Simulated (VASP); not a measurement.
# ZnGeP2: input slips in a phonon run and what they do

Some phonon runs on ZnGeP2 get a fault in the input on purpose. Which of them show, and how? The starting structure is a cell with measured lattice constants from the literature and the atomic positions of a computed structure of the Materials Project.

Calculated with VASP 6.6.1; Kohn-Sham DFT with plane waves and PAW; LDA.

### 1. Set-up

It takes space group I-42d (No. 122, tetragonal). The conventional cell has a = 5.465 Å, b = 5.465 Å, c = 10.771 Å, α = 90.00°, β = 90.00°, γ = 90.00°. Nearest to Ge lie 4 P at 2.34 Å. Nearest to Zn lie 4 P at 2.37 Å. Nearest to P lie 2 Ge at 2.34 Å and 2 Zn at 2.37 Å. Farther neighbours are not listed.

### 2. Reference modes

The cell comes from a relaxation at this level, not shown (153.51 Å³).

Input file INCAR:

```
SYSTEM = ZnGeP2
PREC = Accurate
ENCUT = 450
EDIFF = 1E-08
NELM = 100
ISMEAR = 0
SIGMA = 0.03
LREAL = .FALSE.
ALGO = Normal
GGA = CA
NBANDS = 44
LORBIT = 11
LWAVE = .FALSE.
LCHARG = .FALSE.
KPAR = 8
IBRION = 6
NFREE = 2
POTIM = 0.015
NSW = 1
ISIF = 2
```

Input file POSCAR:

```
ZnGeP2
1.0
   -2.6877592822      2.6877592822      5.3122979170
    2.6877592822     -2.6877592822      5.3122979170
    2.6877592822      2.6877592822     -5.3122979170
Ge Zn P
2 2 4
Direct
    0.5000000000      0.5000000000      0.0000000000
    0.2500000000      0.7500000000      0.5000000000
    0.0000000000      0.0000000000      0.0000000000
    0.7500000000      0.2500000000      0.5000000000
    0.6242179803      0.1250000000      0.9992179803
    0.3750000000      0.3757820197      0.5007820197
    0.8750000000      0.8742179803      0.4992179803
    0.1257820197      0.6250000000      0.0007820197
```

Input file KPOINTS:

```
Automatic mesh
0
Gamma
6 6 6
0 0 0
```

Potentials, in the order of the species: Ge_d, Zn and P (LDA family, release 64).

Command:

```console
$ mpirun -np 8 vasp_std
```

The log of the run:

```text
[banner, memory and clock lines left out]
running    8 mpi-ranks, on    1 nodes
 distrk:  each k-point on    1 cores,    8 groups
 distr:  one band on    1 cores,    1 groups

 POSCAR found type information on POSCAR GeZnP
 POSCAR found :  3 types and       8 ions
|                                                                             |
|           W    W    AA    RRRRR   N    N  II  N    N   GGGG   !!!           |
|           W    W   A  A   R    R  NN   N  II  NN   N  G    G  !!!           |
|           W    W  A    A  R    R  N N  N  II  N N  N  G       !!!           |
|           W WW W  AAAAAA  RRRRR   N  N N  II  N  N N  G  GGG   !            |
|           WW  WW  A    A  R   R   N   NN  II  N   NN  G    G                |
|           W    W  A    A  R    R  N    N  II  N    N   GGGG   !!!           |
|                                                                             |
|     For optimal performance we recommend to set                             |
|       NCORE = 2 up to number-of-cores-per-socket                            |
|     NCORE specifies how many cores store one orbital (NPAR=cpu/NCORE).      |
|     This setting can greatly improve the performance of VASP for DFT.       |
|     The default, NCORE=1 might be grossly inefficient on modern             |
|     multi-core architectures or massively parallel machines. Do your        |
|     Unfortunately you need to use the default for GW and RPA                |
|     calculations (for HF NCORE is supported but not extensively tested      |
|     yet).                                                                   |
|                                                                             |

 LDA part: xc-table for (Slater(with rela. corr.)+CA(PZ))
 , standard interpolation
 POSCAR, INCAR and KPOINTS ok, starting setup
 FFT: planning ... GRIDC
 FFT: planning ... GRID_SOFT
 FFT: planning ... GRID
 WAVECAR not read
 entering main loop
       N       E                     dE             d eps       ncg     rms          rms(c)
DAV:   1     0.653093636394E+03    0.65309E+03   -0.31060E+04  3160   0.281E+03
DAV:   2     0.784173545219E+02   -0.57468E+03   -0.55770E+03  2640   0.766E+02
DAV:   3    -0.340422613887E+02   -0.11246E+03   -0.11045E+03  2904   0.198E+02
DAV:   4    -0.412206243144E+02   -0.71784E+01   -0.71469E+01  3232   0.559E+01
DAV:   5    -0.413852690971E+02   -0.16464E+00   -0.16448E+00  3140   0.911E+00    0.114E+01
DAV:   6    -0.400839790175E+02    0.13013E+01   -0.35095E+00  3560   0.374E+01    0.774E+00
DAV:   7    -0.399905364499E+02    0.93443E-01   -0.25609E+00  3156   0.912E+00    0.338E+00
DAV:   8    -0.399635312102E+02    0.27005E-01   -0.99377E-02  3164   0.209E+00    0.138E+00
DAV:   9    -0.399567544134E+02    0.67768E-02   -0.27905E-02  3248   0.972E-01    0.190E-01
DAV:  10    -0.399567170630E+02    0.37350E-04   -0.26307E-03  3140   0.490E-01    0.105E-01
DAV:  11    -0.399567392459E+02   -0.22183E-04   -0.33955E-04  3184   0.183E-01    0.589E-02
DAV:  12    -0.399567458270E+02   -0.65810E-05   -0.98178E-05  3144   0.161E-01    0.103E-02
DAV:  13    -0.399567436853E+02    0.21417E-05   -0.18635E-05  3332   0.621E-02    0.546E-03
DAV:  14    -0.399567440018E+02   -0.31655E-06   -0.48409E-06  3816   0.121E-02    0.275E-03
DAV:  15    -0.399567439289E+02    0.72878E-07   -0.98272E-07  3348   0.107E-02    0.751E-04
DAV:  16    -0.399567439154E+02    0.13544E-07   -0.13409E-07  3104   0.434E-03    0.345E-04
DAV:  17    -0.399567439175E+02   -0.21100E-08   -0.13020E-08  1716   0.730E-04
   1 F= -.39956744E+02 E0= -.39956744E+02  d E =-.253806E-15
[... from here on, the cycles between the ionic steps are left out ...]
   2 F= -.39955284E+02 E0= -.39955284E+02  d E =-.217220E-15
   3 F= -.39955284E+02 E0= -.39955284E+02  d E =-.217520E-15
   4 F= -.39955254E+02 E0= -.39955254E+02  d E =-.133068E-15
   5 F= -.39955254E+02 E0= -.39955254E+02  d E =-.131371E-15
   6 F= -.39955838E+02 E0= -.39955838E+02  d E =-.239067E-15
   7 F= -.39955838E+02 E0= -.39955838E+02  d E =-.239941E-15
   8 F= -.39955804E+02 E0= -.39955804E+02  d E =-.319244E-16
   9 F= -.39955804E+02 E0= -.39955804E+02  d E =-.319201E-16
  10 F= -.39955368E+02 E0= -.39955368E+02  d E =-.162161E-15
  11 F= -.39955368E+02 E0= -.39955368E+02  d E =-.161329E-15
  12 F= -.39955374E+02 E0= -.39955374E+02  d E =-.466705E-14
  13 F= -.39955339E+02 E0= -.39955339E+02  d E =-.180888E-17
  14 F= -.39955369E+02 E0= -.39955369E+02  d E =-.496961E-16
 Finite differences progress:
  Degree of freedom:   7/  7
  Displacement:        1/  2
  Total:              13/ 14
 bond charge predicted
       N       E                     dE             d eps       ncg     rms          rms(c)
DAV:   1    -0.399537301356E+02    0.16391E-02   -0.27533E-01 11516   0.184E+00    0.234E-01
DAV:   2    -0.399554822907E+02   -0.17522E-02   -0.20122E-02 11856   0.745E-01    0.106E-01
DAV:   3    -0.399553853058E+02    0.96985E-04   -0.52262E-04 13976   0.237E-01    0.595E-02
DAV:   4    -0.399553688458E+02    0.16460E-04   -0.16079E-04 12372   0.784E-02    0.172E-02
DAV:   5    -0.399553692255E+02   -0.37972E-06   -0.22467E-05 11988   0.110E-01    0.116E-02
DAV:   6    -0.399553693473E+02   -0.12185E-06   -0.35889E-06 11972   0.352E-02    0.607E-03
DAV:   7    -0.399553692628E+02    0.84505E-07   -0.87352E-07 11436   0.825E-03    0.277E-03
DAV:   8    -0.399553692573E+02    0.54933E-08   -0.20320E-07 11772   0.408E-03    0.472E-04
DAV:   9    -0.399553692562E+02    0.11096E-08   -0.35035E-08  8140   0.635E-03
  15 F= -.39955369E+02 E0= -.39955369E+02  d E =-.499164E-16
 Finite differences progress:
  Degree of freedom:   7/  7
  Displacement:        2/  2
  Total:              14/ 14
```

The job ended after 16 min (8 MPI ranks of Intel Xeon 6975P-C (Granite Rapids), shared host; peak memory 7.7 GiB; 2.1 h of CPU time).

The logs omit lines about the potential files and the build; timing stands in the text.

(Continued in part 2 of 3.)

[Lines on the potential files, build, host, timing and source positions are cut from VASP's logs without a mark.]

[Logs are printed without paths, hosts, clocks, repeated set-up lines and the standing remarks that a program may print on its own settings, such as how far it seeks lower states.]

[Hosts, paths, dates, database ids (printed as entryN), source tags and the programs' standing remarks are cut or masked in the printed files.]
